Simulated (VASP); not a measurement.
# Mg2Zn (P-6m2) in VASP: notebook

Runs on Mg2Zn. Level: PBEsol. Tasks: single point.

Everything below comes from runs of VASP 6.6.1. Logs are shortened: lines on timing, memory, paths and dates and some standing lists are left out, and cuts for length are marked.

## Step 1: The cell of the first run

It takes space group P-6m2 (No. 187, hexagonal). The conventional cell has a = 3.173 Å, b = 3.173 Å, c = 14.961 Å, α = 90.00°, β = 90.00°, γ = 120.00°. Mg (site symmetry -6m2) has 12 Mg at 3.17 to 3.30 Å within 4.2 Å. Within 3.9 Å of Mg (site symmetry 3m) lie 3 Zn at 2.99 Å and 9 Mg at 3.17 to 3.30 Å. Mg (site symmetry -6m2) has 6 Zn at 3.00 Å and 6 Mg at 3.17 Å within 3.9 Å. Zn (site symmetry 3m) has 6 Mg at 2.99 to 3.00 Å and 6 Zn at 3.17 Å within 3.9 Å.

## Step 2: Single point, PBEsol

The input, INCAR:

```
  PREC = Accurate
  ENCUT = 520
  EDIFF = 1E-6
  ISMEAR = -1
  SIGMA = 0.15
  LREAL = F
  LASPH = T
  NELM = 100
  ALGO = Normal
  ISIF = 2
  LWAVE = F
  LCHARG = F
  GGA = PS
  NBANDS = 25
```

The input, KPOINTS:

```
regular mesh
0
Gamma
  9 9 2
```

The input, POSCAR:

```
Mg2Zn
1.0
    3.1729752794      0.0000000000      0.0000000000
   -1.5864876397      2.7478776531      0.0000000000
    0.0000000000      0.0000000000     14.9614017139
Mg Zn
4 2
Direct
    0.0000000000      0.0000000000      0.5000000000
    0.6666666667      0.3333333333      0.3167920000
    0.6666666667      0.3333333333      0.0000000000
    0.6666666667      0.3333333333      0.6832080000
    0.0000000000      0.0000000000      0.1586160000
    0.0000000000      0.0000000000      0.8413840000
```

Potentials or basis: VASP PAW PBE potentials, release 64 (Mg, Zn).

Launch:

```console
$ cat potpaw_PBE.64/Mg/POTCAR potpaw_PBE.64/Zn/POTCAR > POTCAR
$ mpirun -np 1 vasp_std > vasp.out
```

OUTCAR:

```text
PREC = Accurate
   ENCUT = 520
   EDIFF = 1E-6
   ISMEAR = -1
   LREAL = F
   LASPH = T
   NELM = 100
   ISIF = 2
   GGA = PS

 ion  position               nearest neighbor table
   1  0.000  0.000  0.500-   2 3.30   4 3.30   2 3.30   4 3.30   2 3.30   4 3.30
   2  0.667  0.333  0.317-   5 2.99   5 2.99   5 2.99   1 3.30   1 3.30   1 3.30
   3  0.667  0.333  0.000-   5 3.00   6 3.00   5 3.00   6 3.00   5 3.00   6 3.00
   4  0.667  0.333  0.683-   6 2.99   6 2.99   6 2.99   1 3.30   1 3.30   1 3.30
   5  0.000  0.000  0.159-   2 2.99   2 2.99   2 2.99   3 3.00   3 3.00   3 3.00
   6  0.000  0.000  0.841-   4 2.99   4 2.99   4 2.99   3 3.00   3 3.00   3 3.00

  LATTYP: Found a hexagonal cell.
 ALAT       =     3.1729752794
 C/A-ratio  =     4.7152594636

  Lattice vectors:

 A1 = (   3.1729752794,   0.0000000000,   0.0000000000)
 A2 = (  -1.5864876397,   2.7478776531,   0.0000000000)
 A3 = (   0.0000000000,   0.0000000000,  14.9614017139)

Analysis of symmetry for initial positions (statically):
=====================================================================
 Subroutine PRICEL returns:
 Original cell was already a primitive cell.

 Routine SETGRP: Setting up the symmetry group for a
 hexagonal supercell.

 Subroutine GETGRP returns: Found 12 space group operations
 (whereof 12 operations were pure point group operations)
 out of a pool of 24 trial point group operations.

The static configuration has the point symmetry D_3h.

Analysis of symmetry for dynamics (positions and initial velocities):
=====================================================================
 Subroutine PRICEL returns:
 Original cell was already a primitive cell.

 Routine SETGRP: Setting up the symmetry group for a
 hexagonal supercell.

 Subroutine GETGRP returns: Found 12 space group operations
 (whereof 12 operations were pure point group operations)
 out of a pool of 24 trial point group operations.

The dynamic configuration has the point symmetry D_3h.

 Subroutine INISYM returns: Found 12 space group operations
 (whereof 12 operations are pure point group operations),
 and found     1 'primitive' translations

----------------------------------------------------------------------------------------

                                     Primitive cell

  volume of cell :     130.4477

  direct lattice vectors                    reciprocal lattice vectors
     3.172975279  0.000000000  0.000000000     0.315161611  0.181958611  0.000000000
    -1.586487640  2.747877653  0.000000000     0.000000000  0.363917221  0.000000000
     0.000000000  0.000000000 14.961401714     0.000000000  0.000000000  0.066838657

  length of vectors
     3.172975279  3.172975674 14.961401714     0.363917267  0.363917221  0.066838657

  position of ions in fractional coordinates (direct lattice)
     0.000000000  0.000000000  0.500000000
     0.666666667  0.333333333  0.316792000
     0.666666667  0.333333333  0.000000000
     0.666666667  0.333333333  0.683208000
     0.000000000  0.000000000  0.158616000
     0.000000000  0.000000000  0.841384000

  ion indices of the primitive-cell ions
   primitive index   ion index
                 1           1
                 2           2
                 3           3
                 4           4
                 5           5
                 6           6

----------------------------------------------------------------------------------------

 KPOINTS: regular mesh

Automatic generation of k-mesh.
 Grid dimensions read from file:
 generate k-points for:    9    9    2

 Generating k-lattice:

  Cartesian coordinates                     Fractional coordinates (reciprocal lattice)
     0.035017957  0.020217623  0.000000000     0.111111111  0.000000000  0.000000000
     0.000000000  0.040435247  0.000000000     0.000000000  0.111111111  0.000000000
     0.000000000  0.000000000  0.033419329     0.000000000  0.000000000  0.500000000

  Length of vectors
     0.040435252  0.040435247  0.033419329

  Shift w.r.t. Gamma in fractional coordinates (k-lattice)
     0.000000000  0.000000000  0.000000000

 Subroutine IBZKPT returns following result:
 ===========================================

 Found     24 irreducible k-points:

 Following reciprocal coordinates:
            Coordinates               Weight
  0.000000  0.000000  0.000000      1.000000
  0.111111  0.000000  0.000000      6.000000
  0.222222  0.000000  0.000000      6.000000
  0.333333  0.000000  0.000000      6.000000
  0.444444  0.000000  0.000000      6.000000
  0.111111  0.111111  0.000000      6.000000
[... 16 lines left out ...]
  0.333333  0.222222  0.500000     12.000000
  0.333333  0.333333  0.500000      2.000000
   k-points           NKPTS =     24   k-points in BZ     NKDIM =     24   number of bands    NBANDS=     25
   number of dos      NEDOS =    301   number of ions     NIONS =      6
   total plane-waves  NPLWV =  64512
   dimension x,y,z NGX =    24 NGY =   24 NGZ =  112
   dimension x,y,z NGXF=    48 NGYF=   48 NGZF=  224
   ions per type =               4   2
   NGX,Y,Z   is equivalent  to a cutoff of  12.57, 12.57, 12.45 a.u.
   NGXF,Y,Z  is equivalent  to a cutoff of  25.15, 25.15, 24.89 a.u.
 SYSTEM =  unknown system
   PREC   = accura    normal or accurate (medium, high low for compatibility)
   ISTART =      0    job   : 0-new  1-cont  2-samecut
   ICHARG =      2    charge: 1-file 2-atom 10-const
   ISPIN  =      1    spin polarized calculation?
   LNONCOLLINEAR =      F non collinear calculations
   LSORBIT =      F    spin-orbit coupling
   LASPH  =      T    aspherical Exc in radial PAW
   ENCUT  =  520.0 eV  38.22 Ry    6.18 a.u.   5.90  5.90 27.82*2*pi/ulx,y,z
   NELM   =    100;   NELMIN=  2; NELMDL= -5     # of ELM steps
   EDIFF  = 0.1E-05   stopping-criterion for ELM
   LREAL  =      F    real-space projection
   EDIFFG = 0.1E-04   stopping-criterion for IOM
   NSW    =      0    number of steps for IOM
   IBRION =     -1    ionic relax: 0-MD 1-quasi-New 2-CG
   NFREE  =      0    steps in history (QN), initial steepest desc. (CG)
   ISIF   =      2    stress and relaxation
   ISYM   =      2    0-nonsym 1-usesym 2-fastsym
   POTIM  = 0.5000    time-step for ionic-motion
   TEBEG  =    0.0;   TEEND  =   0.0 temperature during run
   PSTRESS=    0.0 pullay stress
   NELECT =      32.0000    total number of electrons
   NUPDOWN=      -1.0000    fix difference up-down
   EMIN   =  10.00;   EMAX   =-10.00  energy-range for DOS
   EFERMI =   0.00;   METHOD = LEGACY
   ISMEAR =    -1;   SIGMA  =   0.15  broadening in eV -4-tet -1-fermi 0-gaus
   EFERMI_NEDOS =   21; number of points for ismear=-14 and -15
   IALGO  =     38    algorithm
   IMIX   =      4    mixing-type and parameters
     AMIX     =   0.40;   BMIX     =  1.00
     AMIX_MAG =   1.60;   BMIX_MAG =  1.00
  volume/ion in A,a.u.               =      21.74       146.72
  Fermi-wavevector in a.u.,A,eV,Ry     =   1.024816  1.936622 14.289498  1.050249
  Thomas-Fermi vector in A             =   2.158624
   LORBIT       =      0    0 simple, 1 ext, 2 COOP (PROOUT), +10 PAW based schemes
   GGA     = PS    functional components
   LHFCALC =     F    Hartree Fock is set to
   AEXX    =    0.0000 exact exchange contribution
   IVDW    =     0    specifies the selected vdW correction
   LEPSILON=     F    determine dielectric tensor
   LRPA    =     F    only Hartree local field effects (RPA)
 non-spin polarized calculation
  energy-cutoff  :      520.00
  volume of cell :      130.45
 maximum number of plane-waves:      3542
 NGX is ok and might be reduce to    24
   NGX = 11   NGY = 11   NGZ = 55

 number of electron      31.9999962 magnetization

 Free energy of the ion-electron system (eV)
  ---------------------------------------------------
  ext. energy  EPLUGINS =         0.00000000
  ---------------------------------------------------
  free energy    TOTEN  =        -9.80449935 eV

  energy without entropy =       -9.60062344  energy(sigma->0) =       -9.70256139

 E-fermi :   2.1914     XC(G=0):  -9.1106

 val. band max:        2.1085929963   @ k =   0.2222   0.0000   0.0000
 cond. band min:       2.2114183399   @ k =   0.4444   0.0000   0.0000
 fundamental gap:      0.1028253436
 Fermi energy:         2.1914357860

 k-point     1 :       0.0000    0.0000    0.0000
  band No.  band energies     occupation
      1      -5.4899      2.00000
      2      -5.1083      2.00000
      3      -4.9831      2.00000
      4      -4.7958      2.00000
      5      -4.7958      2.00000
      6      -4.7957      2.00000
[... 17 lines left out ...]
     24      13.0950      0.00000
     25      13.0951      0.00000

 k-point     2 :       0.1111    0.0000    0.0000
  band No.  band energies     occupation
      1      -5.2444      2.00000
      2      -4.9904      2.00000
      3      -4.9560      2.00000
      4      -4.8121      2.00000
      5      -4.8051      2.00000
      6      -4.7639      2.00000
[... 17 lines left out ...]
     24      11.4931      0.00000
     25      11.8216      0.00000

 k-point     3 :       0.2222    0.0000    0.0000
  band No.  band energies     occupation
      1      -4.9288      2.00000
      2      -4.9259      2.00000
      3      -4.8850      2.00000
      4      -4.8229      2.00000
      5      -4.8207      2.00000
      6      -4.7926      2.00000
[... 552 lines left out ...]
 k-point    23 :       0.3333    0.2222    0.5000
  band No.  band energies     occupation
      1      -4.9127      2.00000
      2      -4.8943      2.00000
      3      -4.8705      2.00000
      4      -4.8674      2.00000
      5      -4.7891      2.00000
      6      -4.7820      2.00000
[... 17 lines left out ...]
     24       5.6740      0.00000
     25       5.9125      0.00000

 k-point    24 :       0.3333    0.3333    0.5000
  band No.  band energies     occupation
      1      -4.8645      2.00000
      2      -4.8522      2.00000
      3      -4.8517      2.00000
      4      -4.8406      2.00000
      5      -4.7690      2.00000
      6      -4.7649      2.00000
[... 17 lines left out ...]
     24       5.1268      0.00000
     25       5.6315      0.00000

------------------------ aborting loop because EDIFF is reached ----------------------------------------

  FORCE on cell =-STRESS in cart. coord.  units (eV):
  Direction    XX          YY          ZZ          XY          YZ          ZX
  --------------------------------------------------------------------------------------
  -------------------------------------------------------------------------------------
  Total       -2.7543518     -2.7543527     -4.4339437      0.0000000      0.0000000      0.0000000
  in kB      -33.8293481    -33.8293593    -54.4583389      0.0000000      0.0000000      0.0000000
  external PRESSURE =     -40.7056821 kB  Pullay stress =       0.0000000 kB

 VOLUME and BASIS-vectors are now :
 -----------------------------------------------------------------------------
  energy-cutoff  :      520.00
  volume of cell :      130.45
      direct lattice vectors                 reciprocal lattice vectors
     3.172975279  0.000000000  0.000000000     0.315161611  0.181958611  0.000000000
    -1.586487640  2.747877653  0.000000000     0.000000000  0.363917221  0.000000000
     0.000000000  0.000000000 14.961401714     0.000000000  0.000000000  0.066838657

 POSITION                                       TOTAL-FORCE (eV/Angst)
 -----------------------------------------------------------------------------------
      0.00000      0.00000      7.48070        -0.000000     -0.000000      0.000000
      1.58649      0.91596      4.73965        -0.000000     -0.000000     -0.178151
      1.58649      0.91596      0.00000        -0.000000     -0.000000      0.000000
      1.58649      0.91596     10.22175        -0.000000     -0.000000      0.178151
      0.00000      0.00000      2.37312         0.000000     -0.000000     -0.008109
      0.00000      0.00000     12.58828         0.000000      0.000000      0.008109
 -----------------------------------------------------------------------------------
    total drift:                                0.000000     -0.000004      0.000000

  FREE ENERGIE OF THE ION-ELECTRON SYSTEM (eV)
  ---------------------------------------------------
  free  energy   TOTEN  =        -9.8044993516 eV

  energy  without entropy=       -9.6006234356  energy(sigma->0) =       -9.70256139
```

Wall time 36 s (1 thread of Intel Xeon 6975P-C (Granite Rapids), shared host); peak memory 0.26 GiB.

Results:

```
Free energy            : -9.8045 eV
Pressure               : -4.1 GPa
Largest force          : 0.178 eV/Å
Band gap on the k mesh : zero (bands 16 and 17 overlap by 2.33 eV)
```

Forces on the atoms (eV/Å):
```
Mg   0.000  0.000  0.000
Mg   0.000  0.000 -0.178
Mg   0.000  0.000  0.000
Mg   0.000  0.000  0.178
Zn   0.000  0.000 -0.008
Zn   0.000  0.000  0.008
```

Stress tensor (GPa, compression positive):
```
-3.38  0.00  0.00
 0.00 -3.38  0.00
 0.00  0.00 -5.45
```

Caveat: the cell stands under tension; the PAW data sets were made with another functional, which shifts forces and pressure a little.

## Step 3: Single point, PBEsol

This run uses another cell than the first one, of 22.55 Å³/atom.

The input, INCAR:

```
SYSTEM = Mg2Zn
PREC = Accurate ; ENCUT = 520
EDIFF = 1E-7 ; ISMEAR = -1
SIGMA = 0.15 ; LREAL = .FALSE.
LASPH = .TRUE. ; NELM = 60
ALGO = Normal ; ISIF = 2
LWAVE = .FALSE. ; LCHARG = .FALSE.
GGA = PS ; NBANDS = 25
```

The input, KPOINTS:

```
regular mesh
0
G
  9 9 2
  0 0 0
```

Changes to POSCAR since step 2:

```diff
@@ -2,5 +2,5 @@
 1.0
-    3.1729752794      0.0000000000      0.0000000000
-   -1.5864876397      2.7478776531      0.0000000000
-    0.0000000000      0.0000000000     14.9614017139
+    3.2116739139      0.0000000000      0.0000000000
+   -1.6058369569      2.7813916591      0.0000000000
+    0.0000000000      0.0000000000     15.1438758161
 Mg Zn
```

Potentials or basis: VASP PAW PBE potentials, release 64 (Mg, Zn).

Launch:

```console
$ cat potpaw_PBE.64/Mg/POTCAR potpaw_PBE.64/Zn/POTCAR > POTCAR
$ mpirun -np 1 vasp_std > vasp.out
```

Run time: 48 s. Hardware: 1 thread of Intel Xeon 6975P-C (Granite Rapids), shared host; peak memory 0.27 GiB.

Results (log left out):

- Free energy: -9.6677 eV
- Pressure: -5.0 GPa
- Largest force: 0.187 eV/Å
- Band gap on the k mesh: zero (bands 16 and 17 overlap by 2.34 eV)

Forces in eV/Å, atoms in the order of the input:
```
Mg   0.000  0.000  0.000
Mg   0.000  0.000 -0.187
Mg   0.000  0.000  0.000
Mg   0.000  0.000  0.187
Zn   0.000  0.000 -0.010
Zn   0.000  0.000  0.010
```

Stress tensor (GPa, compression positive):
```
-4.30  0.00  0.00
 0.00 -4.30  0.00
 0.00  0.00 -6.27
```

Levels at points of the mesh, in eV from the Fermi level:
```csv
k point,band 13,band 14,band 15,band 16,band 17,band 18,band 19,band 20
"(0.00, 0.00, 0.00)",-6.17,-4.49,-4.44,-1.45,-1.01,3.16,3.28,8.29
"(0.00, 0.00, 0.50)",-5.79,-5.40,-3.05,-2.99,0.66,1.07,5.50,6.19
```

Caveat: the cell stands under tension; the PAW data sets were made with another functional, which shifts forces and pressure a little.
